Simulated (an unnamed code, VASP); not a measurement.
# Mg3Ti: VASP beside the unnamed code

```
Ti Mg
1.0
     3.08772    0.00000    0.00000
     0.00000    5.08302    0.00000
     0.00000    0.00000    5.51089
Ti Mg
1 3
Direct
  0.50000 0.00000 0.16729
  0.50000 0.50000 0.84596
  0.00000 0.50000 0.32300
  0.00000 0.00000 0.66375
```

Change from the starting cell: volume scaled by 1.02.

Alike in both runs: task single point; functional PBE; k mesh 9 × 5 × 5; occupations fermi-dirac, width 0.05 eV; no spin polarisation.

|  | VASP | unnamed code |
| --- | --- | --- |
| version | VASP 6.6.1 | unnamed code |
| potentials or method | VASP PAW PBE potentials, release 64 (Ti_sv, Mg) | unnamed-code PAW |
| plane-wave cutoff (eV) | 520 | 420 |
| valence electrons in the cell | 18 | 42 |

```csv
,VASP,unnamed code,unnamed code less VASP
gap on the k mesh at the Fermi level (eV),none,none,-
pressure (GPa),-1.5,-1.4,+0.09
largest component of the traceless stress (GPa),0.87,0.86,-0.004
rms of the force components (eV/Å),0.020,0.020,+0.0006
```

Atom by atom the forces differ by 0.001 eV/Å (rms over components). A gap of «none» marks a metal or a gap that the smearing closes. The two sets of potentials don't hold the same shells in valence.

Time and hardware:

|  | VASP | unnamed code |
| --- | --- | --- |
| wall time | not given | 14 s |
| run on | 1 core | 2 threads |
| processor | Intel Xeon Platinum 8488C (Sapphire Rapids) | Intel Xeon at 2.5 GHz (Skylake/Cascade Lake) |
| launch command | `mpirun -np 1 vasp_std > vasp.out` | `dft run input.yaml --threads 2 --pin off --max-ram 5120MiB --backend cpu --events-out ev --progress --plain --runs-dir out` |

Each run was timed once on a shared host, so it is rough. A run may also have computed things that aren't shown. The unnamed code was a development build.
